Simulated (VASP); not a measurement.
# LaS (Fm-3m) in VASP: further runs

The runs below take LaS through single point, relaxation of cell and atoms, with r2SCAN.

Program: VASP 6.6.1. These are calculated values, not measurements. Logs are shortened: lines on timing, memory, paths and dates and some standing lists are left out, and cuts for length are marked.

## Step 1: The cell of the first run

The structure is cubic, space group Fm-3m (No. 225). The conventional cell has a = 5.890 Å, b = 5.890 Å, c = 5.890 Å, α = 90.00°, β = 90.00°, γ = 90.00°. Within 3.9 Å of La (site symmetry m-3m) lie 6 S at 2.94 Å. Within 3.9 Å of S (site symmetry m-3m) lie 6 La at 2.94 Å.

## Step 2: Single point, r2SCAN

File POSCAR:

```
LaS
1.0
    0.0000000000      2.9447504648      2.9447504648
    2.9447504648      0.0000000000      2.9447504648
    2.9447504648      2.9447504648      0.0000000000
La S
1 1
Direct
    0.0000000000      0.0000000000      0.0000000000
    0.5000000000      0.5000000000      0.5000000000
```

File INCAR.step1:

```
PREC     = Accurate       # precision mode
ENCUT    = 520            # plane-wave cutoff, eV
ISMEAR   = 0              # smearing method
SIGMA    = 0.1            # smearing width, eV
LREAL    = F              # projectors in reciprocal space
LASPH    = T              # aspherical terms in the spheres
NELM     = 60             # most SCF steps
NBANDS   = 16             # bands
GGA      = PE             # functional
ALGO     = Normal         # electronic algorithm
EDIFF    = 1E-4           # SCF threshold, eV
LWAVE    = T              # write WAVECAR
LCHARG   = F              # write CHGCAR
```

File INCAR.step2:

```
PREC     = Accurate       # precision mode
ENCUT    = 520            # plane-wave cutoff, eV
EDIFF    = 1E-7           # SCF threshold, eV
ISMEAR   = 0              # smearing method
SIGMA    = 0.1            # smearing width, eV
LREAL    = F              # projectors in reciprocal space
LASPH    = T              # aspherical terms in the spheres
NELM     = 60             # most SCF steps
ALGO     = Normal         # electronic algorithm
ISIF     = 2              # what is computed and relaxed
LWAVE    = F              # write WAVECAR
LCHARG   = T              # write CHGCAR
METAGGA  = R2SCAN         # meta-GGA
LMIXTAU  = T            
LELF     = T              # ELF
LVHAR    = T            
NBANDS   = 16             # bands
ISTART   = 1
```

File KPOINTS:

```
Automatic mesh
0
Gamma
  8 8 8
```

Potentials or basis: VASP PAW PBE potentials, release 64 (La, S).

On the command line:

```sh
$ cat potpaw_PBE.64/La/POTCAR potpaw_PBE.64/S/POTCAR > POTCAR
$ cp INCAR.step1 INCAR
$ mpirun -np 1 vasp_std > vasp.out
$ cp INCAR.step2 INCAR
$ mpirun -np 1 vasp_std > vasp.out
```

OUTCAR:

```text
PREC = Accurate
   ENCUT = 520
   EDIFF = 1E-7
   ISMEAR = 0
   LREAL = F
   LASPH = T
   NELM = 60
   ISIF = 2
   METAGGA = R2SCAN
   ISTART = 1

 ion  position               nearest neighbor table
   1  0.000  0.000  0.000-   2 2.94   2 2.94   2 2.94   2 2.94   2 2.94   2 2.94
   2  0.500  0.500  0.500-   1 2.94   1 2.94   1 2.94   1 2.94   1 2.94   1 2.94

  LATTYP: Found a face centered cubic cell.
 ALAT       =     5.8895009296

  Lattice vectors:

 A1 = (   0.0000000000,   2.9447504648,   2.9447504648)
 A2 = (   2.9447504648,   0.0000000000,   2.9447504648)
 A3 = (   2.9447504648,   2.9447504648,   0.0000000000)

Analysis of symmetry for initial positions (statically):
=====================================================================
 Subroutine PRICEL returns:
 Original cell was already a primitive cell.

 Routine SETGRP: Setting up the symmetry group for a
 face centered cubic supercell.

 Subroutine GETGRP returns: Found 48 space group operations
 (whereof 48 operations were pure point group operations)
 out of a pool of 48 trial point group operations.

The static configuration has the point symmetry O_h .

Analysis of symmetry for dynamics (positions and initial velocities):
=====================================================================
 Subroutine PRICEL returns:
 Original cell was already a primitive cell.

 Routine SETGRP: Setting up the symmetry group for a
 face centered cubic supercell.

 Subroutine GETGRP returns: Found 48 space group operations
 (whereof 48 operations were pure point group operations)
 out of a pool of 48 trial point group operations.

The dynamic configuration has the point symmetry O_h .

 Subroutine INISYM returns: Found 48 space group operations
 (whereof 48 operations are pure point group operations),
 and found     1 'primitive' translations

----------------------------------------------------------------------------------------

                                     Primitive cell

  volume of cell :      51.0711

  direct lattice vectors                    reciprocal lattice vectors
     0.000000000  2.944750465  2.944750465    -0.169793674  0.169793674  0.169793674
     2.944750465  0.000000000  2.944750465     0.169793674 -0.169793674  0.169793674
     2.944750465  2.944750465  0.000000000     0.169793674  0.169793674 -0.169793674

  length of vectors
     4.164506045  4.164506045  4.164506045     0.294091270  0.294091270  0.294091270

  position of ions in fractional coordinates (direct lattice)
     0.000000000  0.000000000  0.000000000
     0.500000000  0.500000000  0.500000000

  ion indices of the primitive-cell ions
   primitive index   ion index
                 1           1
                 2           2

----------------------------------------------------------------------------------------

 KPOINTS: Automatic mesh

Automatic generation of k-mesh.
 Grid dimensions read from file:
 generate k-points for:    8    8    8

 Generating k-lattice:

  Cartesian coordinates                     Fractional coordinates (reciprocal lattice)
    -0.021224209  0.021224209  0.021224209     0.125000000  0.000000000  0.000000000
     0.021224209 -0.021224209  0.021224209     0.000000000  0.125000000  0.000000000
     0.021224209  0.021224209 -0.021224209     0.000000000  0.000000000  0.125000000

  Length of vectors
     0.036761409  0.036761409  0.036761409

  Shift w.r.t. Gamma in fractional coordinates (k-lattice)
     0.000000000  0.000000000  0.000000000

 Subroutine IBZKPT returns following result:
 ===========================================

 Found     29 irreducible k-points:

 Following reciprocal coordinates:
            Coordinates               Weight
  0.000000  0.000000  0.000000      1.000000
  0.125000  0.000000  0.000000      8.000000
  0.250000  0.000000  0.000000      8.000000
  0.375000  0.000000  0.000000      8.000000
  0.500000  0.000000  0.000000      4.000000
  0.125000  0.125000  0.000000      6.000000
[... 16 lines left out ...]
  0.500000  0.250000  0.125000     48.000000
 -0.375000  0.250000  0.125000     24.000000
 [... further k-points ...]
   k-points           NKPTS =     29   k-points in BZ     NKDIM =     29   number of bands    NBANDS=     16
   number of dos      NEDOS =    301   number of ions     NIONS =      2
   total plane-waves  NPLWV =  32768
   dimension x,y,z NGX =    32 NGY =   32 NGZ =   32
   dimension x,y,z NGXF=    64 NGYF=   64 NGZF=   64
   ions per type =               1   1
   NGX,Y,Z   is equivalent  to a cutoff of  12.77, 12.77, 12.77 a.u.
   NGXF,Y,Z  is equivalent  to a cutoff of  25.55, 25.55, 25.55 a.u.
 SYSTEM =  unknown system
   PREC   = accura    normal or accurate (medium, high low for compatibility)
   ISTART =      1    job   : 0-new  1-cont  2-samecut
   ICHARG =      0    charge: 1-file 2-atom 10-const
   ISPIN  =      1    spin polarized calculation?
   LNONCOLLINEAR =      F non collinear calculations
   LSORBIT =      F    spin-orbit coupling
   LASPH  =      T    aspherical Exc in radial PAW
   ENCUT  =  520.0 eV  38.22 Ry    6.18 a.u.   7.74  7.74  7.74*2*pi/ulx,y,z
   NELM   =     60;   NELMIN=  2; NELMDL=  0     # of ELM steps
   EDIFF  = 0.1E-06   stopping-criterion for ELM
   LREAL  =      F    real-space projection
   EDIFFG = 0.1E-05   stopping-criterion for IOM
   NSW    =      0    number of steps for IOM
   IBRION =     -1    ionic relax: 0-MD 1-quasi-New 2-CG
   NFREE  =      0    steps in history (QN), initial steepest desc. (CG)
   ISIF   =      2    stress and relaxation
   ISYM   =      2    0-nonsym 1-usesym 2-fastsym
   POTIM  = 0.5000    time-step for ionic-motion
   TEBEG  =    0.0;   TEEND  =   0.0 temperature during run
   PSTRESS=    0.0 pullay stress
   NELECT =      17.0000    total number of electrons
   NUPDOWN=      -1.0000    fix difference up-down
   EMIN   =  10.00;   EMAX   =-10.00  energy-range for DOS
   EFERMI =   0.00;   METHOD = LEGACY
   ISMEAR =     0;   SIGMA  =   0.10  broadening in eV -4-tet -1-fermi 0-gaus
   EFERMI_NEDOS =   21; number of points for ismear=-14 and -15
   IALGO  =     38    algorithm
   IMIX   =      4    mixing-type and parameters
     AMIX     =   0.40;   BMIX     =  1.00
     AMIX_MAG =   1.60;   BMIX_MAG =  1.00
  volume/ion in A,a.u.               =      25.54       172.32
  Fermi-wavevector in a.u.,A,eV,Ry     =   1.134574  2.144033 17.514196  1.287257
  Thomas-Fermi vector in A             =   2.271278
   LORBIT       =      0    0 simple, 1 ext, 2 COOP (PROOUT), +10 PAW based schemes
   METAGGA = R2SCAN    functional components
   LHFCALC =     F    Hartree Fock is set to
   AEXX    =    0.0000 exact exchange contribution
   IVDW    =     0    specifies the selected vdW correction
   LEPSILON=     F    determine dielectric tensor
   LRPA    =     F    only Hartree local field effects (RPA)
 non-spin polarized calculation
 Gauss-broadening in eV      SIGMA  =   0.10
  energy-cutoff  :      520.00
  volume of cell :       51.07
 maximum number of plane-waves:      1387
   NGX = 15   NGY = 15   NGZ = 15

 number of electron      16.9999999 magnetization

 Free energy of the ion-electron system (eV)
  ---------------------------------------------------
  ext. energy  EPLUGINS =         0.00000000
  ---------------------------------------------------
  free energy    TOTEN  =       -42.63268074 eV

  energy without entropy =      -42.62567707  energy(sigma->0) =      -42.62917890

 E-fermi :   8.9888     XC(G=0): -10.5061

 val. band max:        8.8008008868   @ k =  -0.3750   0.3750   0.1250
 cond. band min:       9.0173040915   @ k =   0.3750   0.1250   0.0000
 fundamental gap:      0.2165032048
 Fermi energy:         8.9888074330

 k-point     1 :       0.0000    0.0000    0.0000
  band No.  band energies     occupation
      1     -25.5116      2.00000
      2      -8.6041      2.00000
      3      -8.6041      2.00000
      4      -8.6041      2.00000
      5      -5.7839      2.00000
      6       5.2821      2.00000
[... 8 lines left out ...]
     15      10.7728      0.00000
     16      11.1941      0.00000

 k-point     2 :       0.1250    0.0000    0.0000
  band No.  band energies     occupation
      1     -25.5009      2.00000
      2      -8.8382      2.00000
      3      -8.6116      2.00000
      4      -8.6116      2.00000
      5      -5.5111      2.00000
      6       4.8058      2.00000
[... 8 lines left out ...]
     15      11.1964      0.00000
     16      11.2376      0.00000

 k-point     3 :       0.2500    0.0000    0.0000
  band No.  band energies     occupation
      1     -25.4749      2.00000
      2      -9.2909      2.00000
      3      -8.6295      2.00000
      4      -8.6295      2.00000
      5      -4.9587      2.00000
      6       3.8894      2.00000
[... 8 lines left out ...]
     15      11.2022      0.00000
     16      11.3905      0.00000

 k-point     4 :       0.3750    0.0000    0.0000
  band No.  band energies     occupation
      1     -25.4486      2.00000
      2      -9.6556      2.00000
      3      -8.6472      2.00000
      4      -8.6472      2.00000
      5      -4.4820      2.00000
      6       3.1396      2.00000
[... 8 lines left out ...]
     15      11.2080      0.00000
     16      11.7500      0.00000

 k-point     5 :       0.5000    0.0000    0.0000
  band No.  band energies     occupation
      1     -25.4377      2.00000
      2      -9.7906      2.00000
      3      -8.6545      2.00000
      4      -8.6545      2.00000
      5      -4.2960      2.00000
      6       2.8560      2.00000
[... 8 lines left out ...]
     15      11.2103      0.00000
     16      11.7619      0.00000

 k-point     6 :       0.1250    0.1250    0.0000
  band No.  band energies     occupation
      1     -25.4974      2.00000
      2      -8.8392      2.00000
      3      -8.6423      2.00000
      4      -8.6423      2.00000
      5      -5.4653      2.00000
      6       4.3551      2.00000
[... 8 lines left out ...]
     15      11.2129      0.00000
     16      11.2430      0.00000
[... 267 lines left out ...]
 k-point    21 :       0.5000    0.5000    0.0000
  band No.  band energies     occupation
      1     -25.4160      2.00000
      2      -9.2525      2.00000
      3      -8.8615      2.00000
      4      -8.8615      2.00000
      5      -5.6775      2.00000
      6       4.8135      2.00000
[... 8 lines left out ...]
     15      11.4423      0.00000
     16      11.4423      0.00000

 k-point    22 :       0.3750    0.2500    0.1250
  band No.  band energies     occupation
      1     -25.4559      2.00000
      2      -9.3291      2.00000
      3      -8.7833      2.00000
      4      -8.6686      2.00000
      5      -4.9372      2.00000
      6       3.5370      2.00000
[... 8 lines left out ...]
     15      11.1767      0.00000
     16      11.4319      0.00000

 k-point    23 :       0.5000    0.2500    0.1250
  band No.  band energies     occupation
      1     -25.4351      2.00000
      2      -9.4946      2.00000
      3      -8.8515      2.00000
      4      -8.7090      2.00000
      5      -4.7828      2.00000
      6       3.4709      2.00000
[... 8 lines left out ...]
     15      11.1468      0.00000
     16      11.5398      0.00000

 k-point    24 :      -0.3750    0.2500    0.1250
  band No.  band energies     occupation
      1     -25.4265      2.00000
      2      -9.5621      2.00000
      3      -8.8644      2.00000
      4      -8.7385      2.00000
      5      -4.7244      2.00000
      6       3.4308      2.00000
[... 8 lines left out ...]
     15      11.1383      0.00000
     16      11.6895      0.00000

 [... further k-points ...]

------------------------ aborting loop because EDIFF is reached ----------------------------------------

  FORCE on cell =-STRESS in cart. coord.  units (eV):
  Direction    XX          YY          ZZ          XY          YZ          ZX
  --------------------------------------------------------------------------------------
  -------------------------------------------------------------------------------------
  Total       -0.0746422     -0.0746422     -0.0746422      0.0000000      0.0000000      0.0000000
  in kB       -2.3416354     -2.3416354     -2.3416354      0.0000000      0.0000000      0.0000000
  external PRESSURE =      -2.3416354 kB  Pullay stress =       0.0000000 kB

 VOLUME and BASIS-vectors are now :
 -----------------------------------------------------------------------------
  energy-cutoff  :      520.00
  volume of cell :       51.07
      direct lattice vectors                 reciprocal lattice vectors
     0.000000000  2.944750465  2.944750465    -0.169793674  0.169793674  0.169793674
     2.944750465  0.000000000  2.944750465     0.169793674 -0.169793674  0.169793674
     2.944750465  2.944750465  0.000000000     0.169793674  0.169793674 -0.169793674

 POSITION                                       TOTAL-FORCE (eV/Angst)
 -----------------------------------------------------------------------------------
      0.00000      0.00000      0.00000        -0.000000     -0.000000      0.000000
      2.94475      2.94475      2.94475         0.000000      0.000000     -0.000000
 -----------------------------------------------------------------------------------
    total drift:                                0.000000     -0.000000      0.000000

  FREE ENERGIE OF THE ION-ELECTRON SYSTEM (eV)
  ---------------------------------------------------
  free  energy   TOTEN  =       -42.6326807369 eV

  energy  without entropy=      -42.6256770650  energy(sigma->0) =      -42.62917890
```

Run time: 2.4 min. Hardware: 1 thread of Intel Xeon Platinum 8259CL at 2.50GHz (Skylake/Cascade Lake), shared host; peak memory 0.2 GiB.

Results:

| Property | Result |
| --- | --- |
| Free energy | -42.6327 eV |
| Pressure | -0.2 GPa |
| Band gap on the k mesh | zero (an odd number of electrons rules out a gap without spin polarisation) |

Levels at points of the mesh, in eV from the Fermi level:
| k point | band 4 | band 5 | band 6 | band 7 | band 8 | band 9 | band 10 | band 11 | band 12 | band 13 |
| --- | --- | --- | --- | --- | --- | --- | --- | --- | --- | --- |
| (0.00, 0.00, 0.00) | -17.59 | -14.77 | -3.71 | -3.71 | -3.71 | 0.17 | 0.17 | 0.17 | 1.17 | 1.17 |
| (0.50, 0.00, 0.00) | -17.64 | -13.28 | -6.13 | -5.17 | -5.17 | 1.23 | 1.65 | 1.65 | 2.01 | 2.01 |
| (0.50, 0.50, 0.00) | -17.85 | -14.67 | -4.18 | -3.78 | -3.78 | -1.90 | 1.86 | 1.86 | 1.99 | 1.99 |

Caveat: the PAW data sets were made with another functional, which shifts forces and pressure a little; spin-orbit coupling is left out, which moves the levels of the heavy elements.

## Step 3: Relaxation of cell and atoms, r2SCAN

This run uses another cell than the first one, of 25.08 Å³/atom.

File POSCAR:

```
LaS
1.0
    0.0000000000      2.9270000000      2.9270000000
    2.9270000000      0.0000000000      2.9270000000
    2.9270000000      2.9270000000      0.0000000000
La S
1 1
Direct
    0.0000000000      0.0000000000      0.0000000000
    0.5000000000      0.5000000000      0.5000000000
```

File INCAR.step1:

```
ALGO = Normal ; EDIFF = 1E-4
ENCUT = 600 ; GGA = PE
ISMEAR = 0 ; LASPH = True
LCHARG = False ; LREAL = False
LWAVE = True ; NELM = 100
PREC = Accurate ; SIGMA = 0.1
```

File INCAR.step2:

```
ALGO = Normal ; EDIFF = 1E-6
EDIFFG = -0.02 ; ENCUT = 600
IBRION = 2 ; ISIF = 3
ISMEAR = 0 ; ISTART = 1
LASPH = True ; LCHARG = False
LMIXTAU = True ; LREAL = False
LWAVE = False ; METAGGA = R2SCAN
NELM = 100 ; NSW = 80
PREC = Accurate ; SIGMA = 0.1
```

File KPOINTS:

```
k-points
0
Gamma
  8 8 8
```

Potentials or basis: VASP PAW PBE potentials, release 64 (La, S).

On the command line:

```sh
$ cat potpaw_PBE.64/La/POTCAR potpaw_PBE.64/S/POTCAR > POTCAR
$ cp INCAR.step1 INCAR
$ mpirun -np 1 vasp_std > vasp.out
$ cp INCAR.step2 INCAR
$ mpirun -np 1 vasp_std > vasp.out
```

Wall time 7.4 min (1 thread of Intel Xeon Platinum 8259CL at 2.50GHz (Skylake/Cascade Lake), shared host); peak memory 0.25 GiB.

Results (log left out):

```
Free energy                           : -42.6333 eV
Relaxed volume                        : 25.47 Å³/atom
Relaxed cell                          : a = 4.161 Å, b = 4.161 Å, c = 4.161 Å, α = 60.00°, β = 60.00°, γ = 60.00°
Space group after relaxing (to 0.1 Å) : Fm-3m (No. 225)
Energy gained by relaxing             : 1.6 meV/atom
Ionic steps                           : 3
Pressure after relaxing               : 0.0 GPa
Band gap on the k mesh                : zero (an odd number of electrons rules out a gap without spin polarisation)
```

The path:
```tsv
step	energy change (eV)	largest force (eV/Å)	pressure (GPa)	volume (Å³)
1	0.0000	0.0000	1.36	50.15
2	-0.0002	0.0000	-1.24	51.72
3	-0.0033	0.0000	0.01	50.94
```

Final structure:
```
CELL_PARAMETERS angstrom
0.00000 2.94220 2.94220
2.94220 0.00000 2.94220
2.94220 2.94220 0.00000
ATOMIC_POSITIONS crystal
La 0.00000 0.00000 0.00000
S 0.50000 0.50000 0.50000
```

Levels at points of the mesh, in eV from the Fermi level:
| k point | band 4 | band 5 | band 6 | band 7 | band 8 | band 9 | band 10 | band 11 | band 12 |
| --- | --- | --- | --- | --- | --- | --- | --- | --- | --- |
| (0.00, 0.00, 0.00) | -17.58 | -14.78 | -3.71 | -3.71 | -3.71 | 0.17 | 0.17 | 0.17 | 1.17 |
| (0.50, 0.00, 0.00) | -17.64 | -13.28 | -6.14 | -5.17 | -5.17 | 1.24 | 1.66 | 1.66 | 2.03 |
| (0.50, 0.50, 0.00) | -17.84 | -14.67 | -4.17 | -3.78 | -3.78 | -1.90 | 1.87 | 1.88 | 2.00 |

Caveat: the PAW data sets were made with another functional, which shifts forces and pressure a little; spin-orbit coupling is left out, which moves the levels of the heavy elements. Zero-point motion and thermal expansion aren't in these numbers.

The gap in the log of VASP goes by the Fermi energy; the results here count the filled bands.